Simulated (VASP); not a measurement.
Here is a VASP 6.6.1 calculation.

The input INCAR:

```
SYSTEM = La7P8
ALGO = Normal ; EDIFF = 1E-6
ENCUT = 520 ; GGA = PE
ISIF = 2 ; ISMEAR = -1
LASPH = .TRUE. ; LCHARG = .FALSE.
LREAL = Auto ; LWAVE = .FALSE.
NBANDS = 72 ; NELM = 60
PREC = Accurate ; SIGMA = 0.05
```

Contents of KPOINTS:

```
k-points
0
G
  2 2 2
  0 0 0
```

Contents of POSCAR:

```
La7P8
1.0
    0.0000000000      5.9839240000      5.9839240000
    5.9839240000      0.0000000000      5.9839240000
    5.9839240000      5.9839240000      0.0000000000
La P
7 8
Direct
   -0.0006629429     -0.0005750407     -0.0005869058
   -0.0006804064      0.4998107429     -0.0008630624
   -0.0007582817      0.4994948967      0.4993033835
    0.4990898113     -0.0004056703     -0.0005533994
    0.4992545861     -0.0003409970      0.4992385431
    0.4995379286      0.4995598206     -0.0007911197
    0.4993641296      0.4993688088      0.4994037357
    0.2572383105      0.2574784539      0.2415616408
    0.2496469708      0.2495356726      0.7496093700
    0.2574678422      0.7414886954      0.2417756308
    0.2574121095      0.7419677289      0.7568699903
    0.7419893702      0.2574187105      0.2414190087
    0.7420186152      0.2569055021      0.7572467498
    0.7496279197      0.7495194625      0.2496255801
    0.7417804772      0.7420007340      0.7570450427
```

Potentials or basis: VASP PAW PBE potentials, release 64 (La, P).

Run with:

```sh
$ cat potpaw_PBE.64/La/POTCAR potpaw_PBE.64/P/POTCAR > POTCAR
$ mpirun -np 1 vasp_std > vasp.out
```

**Question.** What does it give for the largest force?

**Answer.** 0.007 eV/Å.

**Question.** Estimate the band gap on the k mesh.

**Answer.** None (metal or under the smearing width).

**Question.** Predict the pressure.

**Answer.** 2.1 GPa.

Forces in eV/Å, atoms in the order of the input:
```
La  -0.001 -0.001  0.000
La  -0.002 -0.001 -0.001
La   0.001  0.000  0.000
La  -0.001  0.000  0.000
La   0.000 -0.001  0.000
La  -0.001 -0.001 -0.001
La   0.000  0.000  0.001
P    0.001  0.003  0.004
P   -0.002 -0.002 -0.002
P   -0.002  0.000  0.001
P    0.002  0.006  0.001
P    0.002 -0.003 -0.001
P    0.006  0.000  0.003
P   -0.002 -0.002  0.000
P    0.000  0.002 -0.003
```

Caveat: the k mesh is coarse (spacing up to 0.45 Å⁻¹), so the values aren't converged. Spin-orbit coupling is left out, which matters for the levels of La.

The PBE single point behind this (15 atoms in its input) took 8 min on one MPI rank of Intel Xeon 6975P-C (Granite Rapids). The host was shared with other jobs.
